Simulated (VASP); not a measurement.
# TiNb (P1) in VASP: further runs

TiNb is run at these levels: PBEsol; tasks: single point.

All numbers are computed with VASP 6.6.1; they aren't measurements. Logs are shortened: lines on timing, memory, paths and dates and some standing lists are left out, and cuts for length are marked.

## (1) The cell of the first run

The typed cell holds 2 atoms: a = 2.866 Å, b = 2.822 Å, c = 4.657 Å, α = 89.01°, β = 91.12°, γ = 110.40°.

## (2) Single point, PBEsol

The input, INCAR:

```
PREC = Accurate
ENCUT = 520
EDIFF = 1E-6
ISMEAR = -1
SIGMA = 0.1
LREAL = False
LASPH = True
NELM = 60
ALGO = Normal
ISIF = 2
LWAVE = False
LCHARG = False
GGA = PS
NBANDS = 20
```

The input, KPOINTS:

```
Automatic mesh
0
Gamma
  7 7 4
```

The input, POSCAR:

```
TiNb
1.0
    1.6420640683     -2.3484328475     -0.0279133221
    1.6040676077      2.3215378225      0.0244590984
   -0.0048818364      0.0524922202      4.6564732409
Ti Nb
1 1
Direct
    0.4933100000      0.4999700000      0.4997100000
    0.9916400000      0.0066900000      0.0023200000
```

Potentials or basis: VASP PAW PBE potentials, release 64 (Ti_sv, Nb_sv).

The run is started by

```sh
$ cat potpaw_PBE.64/Ti_sv/POTCAR potpaw_PBE.64/Nb_sv/POTCAR > POTCAR
$ mpirun -np 1 vasp_std > vasp.out
```

OUTCAR:

```text
PREC = Accurate
   ENCUT = 520
   EDIFF = 1E-6
   ISMEAR = -1
   LREAL = False
   LASPH = True
   NELM = 60
   ISIF = 2
   GGA = PS

 ion  position               nearest neighbor table
   1  0.493  0.500  0.500-   2 2.82   2 2.84   2 2.85   2 2.85
   2  0.992  0.007  0.002-   1 2.82   1 2.84   1 2.85   1 2.85

  LATTYP: Found a triclinic cell.
 ALAT       =     2.8657094056
 B/A-ratio  =     1.1327892918
 C/A-ratio  =     1.6249978636
 COS(alpha) =     0.0022056834
 COS(beta)  =     0.0195780647
 COS(gamma) =     0.5797842459

  Lattice vectors:

 A1 = (  -1.6420640683,   2.3484328475,   0.0279133221)
 A2 = (  -3.2461316760,   0.0268950250,   0.0034542237)
 A3 = (  -0.0048818364,   0.0524922202,   4.6564732409)

Analysis of symmetry for initial positions (statically):
=====================================================================
 Subroutine PRICEL returns:
 Original cell was already a primitive cell.

 Routine SETGRP: Setting up the symmetry group for a
 triclinic supercell.

 Subroutine GETGRP returns: Found  1 space group operations
 (whereof  1 operations were pure point group operations)
 out of a pool of  2 trial point group operations.

The static configuration has the point symmetry C_1 .

Analysis of symmetry for dynamics (positions and initial velocities):
=====================================================================
 Subroutine PRICEL returns:
 Original cell was already a primitive cell.

 Routine SETGRP: Setting up the symmetry group for a
 triclinic supercell.

 Subroutine GETGRP returns: Found  1 space group operations
 (whereof  1 operations were pure point group operations)
 out of a pool of  2 trial point group operations.

The dynamic configuration has the point symmetry C_1 .

 Subroutine INISYM returns: Found  1 space group operations
 (whereof  1 operations are pure point group operations),
 and found     1 'primitive' translations

----------------------------------------------------------------------------------------

                                     Primitive cell

  volume of cell :      35.2877

  direct lattice vectors                    reciprocal lattice vectors
     1.642064068 -2.348432847 -0.027913322     0.306308099 -0.211672243  0.002707305
     1.604067608  2.321537822  0.024459098     0.309851962  0.216678918 -0.002117764
    -0.004881836  0.052492220  4.656473241     0.000208608 -0.002407025  0.214782157

  length of vectors
     2.865709406  2.821908751  4.656771662     0.372340058  0.378103791  0.214795746

  position of ions in fractional coordinates (direct lattice)
     0.493310000  0.499970000  0.499710000
     0.991640000  0.006690000  0.002320000

  ion indices of the primitive-cell ions
   primitive index   ion index
                 1           1
                 2           2

----------------------------------------------------------------------------------------

 KPOINTS: Automatic mesh

Automatic generation of k-mesh.
 Grid dimensions read from file:
 generate k-points for:    7    7    4

 Generating k-lattice:

  Cartesian coordinates                     Fractional coordinates (reciprocal lattice)
     0.043758300 -0.030238892  0.000386758     0.142857143 -0.000000000  0.000000000
     0.044264566  0.030954131 -0.000302538    -0.000000000  0.142857143 -0.000000000
     0.000052152 -0.000601756  0.053695539    -0.000000000  0.000000000  0.250000000

  Length of vectors
     0.053191437  0.054014827  0.053698936

  Shift w.r.t. Gamma in fractional coordinates (k-lattice)
     0.000000000  0.000000000  0.000000000

 Subroutine IBZKPT returns following result:
 ===========================================

 Found     99 irreducible k-points:

 Following reciprocal coordinates:
            Coordinates               Weight
  0.000000  0.000000  0.000000      1.000000
  0.142857  0.000000  0.000000      2.000000
  0.285714  0.000000  0.000000      2.000000
  0.428571  0.000000 -0.000000      2.000000
 -0.000000  0.142857 -0.000000      2.000000
  0.142857  0.142857  0.000000      2.000000
[... 16 lines left out ...]
 -0.428571  0.428571 -0.000000      2.000000
 -0.285714  0.428571 -0.000000      2.000000
 [... further k-points ...]
   k-points           NKPTS =     99   k-points in BZ     NKDIM =     99   number of bands    NBANDS=     20
   number of dos      NEDOS =    301   number of ions     NIONS =      2
   total plane-waves  NPLWV =  20736
   dimension x,y,z NGX =    24 NGY =   24 NGZ =   36
   dimension x,y,z NGXF=    48 NGYF=   48 NGZF=   72
   ions per type =               1   1
   NGX,Y,Z   is equivalent  to a cutoff of  13.92, 14.14, 12.85 a.u.
   NGXF,Y,Z  is equivalent  to a cutoff of  27.85, 28.28, 25.70 a.u.
 SYSTEM =  unknown system
   PREC   = accura    normal or accurate (medium, high low for compatibility)
   ISTART =      0    job   : 0-new  1-cont  2-samecut
   ICHARG =      2    charge: 1-file 2-atom 10-const
   ISPIN  =      1    spin polarized calculation?
   LNONCOLLINEAR =      F non collinear calculations
   LSORBIT =      F    spin-orbit coupling
   LASPH  =      T    aspherical Exc in radial PAW
   ENCUT  =  520.0 eV  38.22 Ry    6.18 a.u.   5.33  5.25  8.66*2*pi/ulx,y,z
   NELM   =     60;   NELMIN=  2; NELMDL= -5     # of ELM steps
   EDIFF  = 0.1E-05   stopping-criterion for ELM
   LREAL  =      F    real-space projection
   EDIFFG = 0.1E-04   stopping-criterion for IOM
   NSW    =      0    number of steps for IOM
   IBRION =     -1    ionic relax: 0-MD 1-quasi-New 2-CG
   NFREE  =      0    steps in history (QN), initial steepest desc. (CG)
   ISIF   =      2    stress and relaxation
   ISYM   =      2    0-nonsym 1-usesym 2-fastsym
   POTIM  = 0.5000    time-step for ionic-motion
   TEBEG  =    0.0;   TEEND  =   0.0 temperature during run
   PSTRESS=    0.0 pullay stress
   NELECT =      25.0000    total number of electrons
   NUPDOWN=      -1.0000    fix difference up-down
   EMIN   =  10.00;   EMAX   =-10.00  energy-range for DOS
   EFERMI =   0.00;   METHOD = LEGACY
   ISMEAR =    -1;   SIGMA  =   0.10  broadening in eV -4-tet -1-fermi 0-gaus
   EFERMI_NEDOS =   21; number of points for ismear=-14 and -15
   IALGO  =     38    algorithm
   IMIX   =      4    mixing-type and parameters
     AMIX     =   0.40;   BMIX     =  1.00
     AMIX_MAG =   1.60;   BMIX_MAG =  1.00
  volume/ion in A,a.u.               =      17.64       119.07
  Fermi-wavevector in a.u.,A,eV,Ry     =   1.459421  2.757906 28.979176  2.129909
  Thomas-Fermi vector in A             =   2.575990
   LORBIT       =      0    0 simple, 1 ext, 2 COOP (PROOUT), +10 PAW based schemes
   GGA     = PS    functional components
   LHFCALC =     F    Hartree Fock is set to
   AEXX    =    0.0000 exact exchange contribution
   IVDW    =     0    specifies the selected vdW correction
   LEPSILON=     F    determine dielectric tensor
   LRPA    =     F    only Hartree local field effects (RPA)
 non-spin polarized calculation
  energy-cutoff  :      520.00
  volume of cell :       35.29
 maximum number of plane-waves:       965
 NGX is ok and might be reduce to    24
   NGX = 11   NGY = 11   NGZ = 17

 number of electron      25.0000000 magnetization

 Free energy of the ion-electron system (eV)
  ---------------------------------------------------
  ext. energy  EPLUGINS =         0.00000000
  ---------------------------------------------------
  free energy    TOTEN  =       -19.22689040 eV

  energy without entropy =      -19.09901998  energy(sigma->0) =      -19.16295519

 E-fermi :   9.5458     XC(G=0): -12.1578

 val. band max:        9.5318106690   @ k =  -0.1429   0.1429  -0.0000
 cond. band min:       9.5477762067   @ k =  -0.2857   0.4286  -0.0000
 fundamental gap:      0.0159655378
 Fermi energy:         9.5457825222

 k-point     1 :       0.0000    0.0000    0.0000
  band No.  band energies     occupation
      1     -46.6928      2.00000
      2     -44.5824      2.00000
      3     -23.1266      2.00000
      4     -22.8332      2.00000
      5     -22.7411      2.00000
      6     -20.6313      2.00000
[... 12 lines left out ...]
     19      13.3781      0.00000
     20      14.7880      0.00000

 k-point     2 :       0.1429    0.0000    0.0000
  band No.  band energies     occupation
      1     -46.6810      2.00000
      2     -44.5597      2.00000
      3     -23.0996      2.00000
      4     -22.9002      2.00000
      5     -22.7641      2.00000
      6     -20.6268      2.00000
[... 12 lines left out ...]
     19      13.4892      0.00000
     20      15.7703      0.00000

 k-point     3 :       0.2857    0.0000    0.0000
  band No.  band energies     occupation
      1     -46.6543      2.00000
      2     -44.5082      2.00000
      3     -23.0799      2.00000
      4     -23.0380      2.00000
      5     -22.7832      2.00000
      6     -20.7597      2.00000
[... 12 lines left out ...]
     19      13.2568      0.00000
     20      17.9783      0.00000

 k-point     4 :       0.4286    0.0000   -0.0000
  band No.  band energies     occupation
      1     -46.6328      2.00000
      2     -44.4665      2.00000
      3     -23.2266      2.00000
      4     -22.9879      2.00000
      5     -22.7924      2.00000
      6     -21.0870      2.00000
[... 12 lines left out ...]
     19      14.3038      0.00000
     20      17.2556      0.00000

 k-point     5 :      -0.0000    0.1429   -0.0000
  band No.  band energies     occupation
      1     -46.6792      2.00000
      2     -44.5562      2.00000
      3     -23.0981      2.00000
      4     -22.8892      2.00000
      5     -22.7852      2.00000
      6     -20.6237      2.00000
[... 12 lines left out ...]
     19      13.4454      0.00000
     20      15.8114      0.00000

 k-point     6 :       0.1429    0.1429    0.0000
  band No.  band energies     occupation
      1     -46.6642      2.00000
      2     -44.5285      2.00000
      3     -23.0545      2.00000
      4     -22.9485      2.00000
      5     -22.8413      2.00000
      6     -20.6304      2.00000
[... 12 lines left out ...]
     19      13.4787      0.00000
     20      17.3321      0.00000

 k-point     7 :       0.2857    0.1429    0.0000
  band No.  band energies     occupation
      1     -46.6387      2.00000
      2     -44.4784      2.00000
      3     -23.0958      2.00000
      4     -22.9989      2.00000
      5     -22.8836      2.00000
      6     -20.8064      2.00000
[... 12 lines left out ...]
     19      14.0682      0.00000
     20      18.8900      0.00000
[... 277 lines left out ...]
 k-point    20 :       0.1429    0.4286   -0.0000
  band No.  band energies     occupation
      1     -46.6146      2.00000
      2     -44.4289      2.00000
      3     -23.2452      2.00000
      4     -22.9680      2.00000
      5     -22.8937      2.00000
      6     -21.1170      2.00000
[... 12 lines left out ...]
     19      15.0205      0.00000
     20      17.2247      0.00000

 k-point    21 :       0.2857    0.4286   -0.0000
  band No.  band energies     occupation
      1     -46.5982      2.00000
      2     -44.3927      2.00000
      3     -23.2296      2.00000
      4     -23.0294      2.00000
      5     -22.9639      2.00000
      6     -21.0556      2.00000
[... 12 lines left out ...]
     19      15.8907      0.00000
     20      16.7529      0.00000

 k-point    22 :       0.4286    0.4286   -0.0000
  band No.  band energies     occupation
      1     -46.5871      2.00000
      2     -44.3667      2.00000
      3     -23.2749      2.00000
      4     -23.0616      2.00000
      5     -22.9710      2.00000
      6     -21.1325      2.00000
[... 12 lines left out ...]
     19      15.6178      0.00000
     20      17.3683      0.00000

 k-point    23 :      -0.4286    0.4286   -0.0000
  band No.  band energies     occupation
      1     -46.5896      2.00000
      2     -44.3708      2.00000
      3     -23.2772      2.00000
      4     -23.0390      2.00000
      5     -22.9841      2.00000
      6     -21.1366      2.00000
[... 12 lines left out ...]
     19      15.0529      0.00000
     20      17.7859      0.00000

 k-point    24 :      -0.2857    0.4286   -0.0000
  band No.  band energies     occupation
      1     -46.6040      2.00000
      2     -44.4019      2.00000
      3     -23.2241      2.00000
      4     -22.9939      2.00000
      5     -22.9896      2.00000
      6     -21.0355      2.00000
[... 12 lines left out ...]
     19      14.7913      0.00000
     20      18.7381      0.00000

 [... further k-points ...]

------------------------ aborting loop because EDIFF is reached ----------------------------------------

  FORCE on cell =-STRESS in cart. coord.  units (eV):
  Direction    XX          YY          ZZ          XY          YZ          ZX
  --------------------------------------------------------------------------------------
  -------------------------------------------------------------------------------------
  Total       -1.0239293     -1.2891945     -1.1864433      0.1250732     -0.1201927      0.0233638
  in kB      -46.4898081    -58.5337322    -53.8684843      5.6787384     -5.4571511      1.0607967
  external PRESSURE =     -52.9640082 kB  Pullay stress =       0.0000000 kB

 VOLUME and BASIS-vectors are now :
 -----------------------------------------------------------------------------
  energy-cutoff  :      520.00
  volume of cell :       35.29
      direct lattice vectors                 reciprocal lattice vectors
     1.642064068 -2.348432847 -0.027913322     0.306308099 -0.211672243  0.002707305
     1.604067608  2.321537822  0.024459098     0.309851962  0.216678918 -0.002117764
    -0.004881836  0.052492220  4.656473241     0.000208608 -0.002407025  0.214782157

 POSITION                                       TOTAL-FORCE (eV/Angst)
 -----------------------------------------------------------------------------------
      1.60959      0.02842      2.32535         0.024822      0.007048      0.019713
      1.63906     -2.31315     -0.01671        -0.024822     -0.007048     -0.019713
 -----------------------------------------------------------------------------------
    total drift:                               -0.000046     -0.000077     -0.000065

  FREE ENERGIE OF THE ION-ELECTRON SYSTEM (eV)
  ---------------------------------------------------
  free  energy   TOTEN  =       -19.2268903957 eV

  energy  without entropy=      -19.0990199849  energy(sigma->0) =      -19.16295519
```

Run time: 89 s. Hardware: 1 thread of Intel Xeon 8259CL, shared host; peak memory 0.21 GiB.

Results:

- Free energy: -19.2269 eV
- Pressure: -5.3 GPa
- Largest force: 0.032 eV/Å
- Band gap on the k mesh: zero (an odd number of electrons rules out a gap without spin polarisation)

Forces in eV/Å, atoms in the order of the input:
```
Ti   0.025  0.007  0.020
Nb  -0.025 -0.007 -0.020
```

Caveat: the cell stands under tension; the PAW data sets were made with another functional, which shifts forces and pressure a little.

## (3) Single point, PBEsol

This run uses another cell than the first one, of 17.73 Å³/atom.

The input, INCAR:

```
PREC = Accurate
ENCUT = 520
EDIFF = 1E-6
ISMEAR = -1
SIGMA = 0.1
LREAL = F
LASPH = T
NELM = 80
ALGO = Normal
ISIF = 2
LWAVE = F
LCHARG = T
GGA = PS
LELF = T
LVHAR = T
NBANDS = 20
```

The input, KPOINTS:

```
regular mesh
0
Gamma
  7 7 4
```

The input, POSCAR:

```
TiNb
1.0
    1.6448100000     -2.3523600000     -0.0279600000
    1.6067500000      2.3254200000      0.0245000000
   -0.0048900000      0.0525800000      4.6642600000
Ti Nb
1 1
Direct
    0.4933100000      0.4999700000      0.4997100000
    0.9916400000      0.0066900000      0.0023200000
```

Potentials or basis: VASP PAW PBE potentials, release 64 (Ti_sv, Nb_sv).

The run is started by

```sh
$ cat potpaw_PBE.64/Ti_sv/POTCAR potpaw_PBE.64/Nb_sv/POTCAR > POTCAR
$ mpirun -np 1 vasp_std > vasp.out
```

Run time: 94 s. Hardware: 1 thread of Intel Xeon 8259CL, shared host; peak memory 0.21 GiB.

It converged, with:

```yaml
Free_energy: -19.2208 eV
Pressure: -5.9 GPa
Largest_force: 0.032 eV/Å
Band_gap_on_the_k_mesh: zero (an odd number of electrons rules out a gap without spin polarisation)
```

Forces in eV/Å, atoms in the order of the input:
```
Ti   0.025  0.007  0.019
Nb  -0.025 -0.007 -0.019
```

Stress tensor (GPa, compression positive):
```
-5.28  0.57  0.11
 0.57 -6.47 -0.53
 0.11 -0.53 -5.99
```

Levels at points of the mesh, in eV from the Fermi level:
| k point | band 10 | band 11 | band 12 | band 13 | band 14 | band 15 | band 16 | band 17 |
| --- | --- | --- | --- | --- | --- | --- | --- | --- |
| (0.00, 0.00, 0.00) | -3.15 | -1.02 | 0.61 | 0.72 | 0.93 | 1.65 | 2.62 | 2.79 |
| (0.00, 0.00, 0.50) | -3.83 | -0.62 | -0.25 | 0.28 | 0.49 | 2.30 | 2.32 | 2.69 |

Caveat: the cell stands under tension; the PAW data sets were made with another functional, which shifts forces and pressure a little.

(Continued in part 2 of 2.)
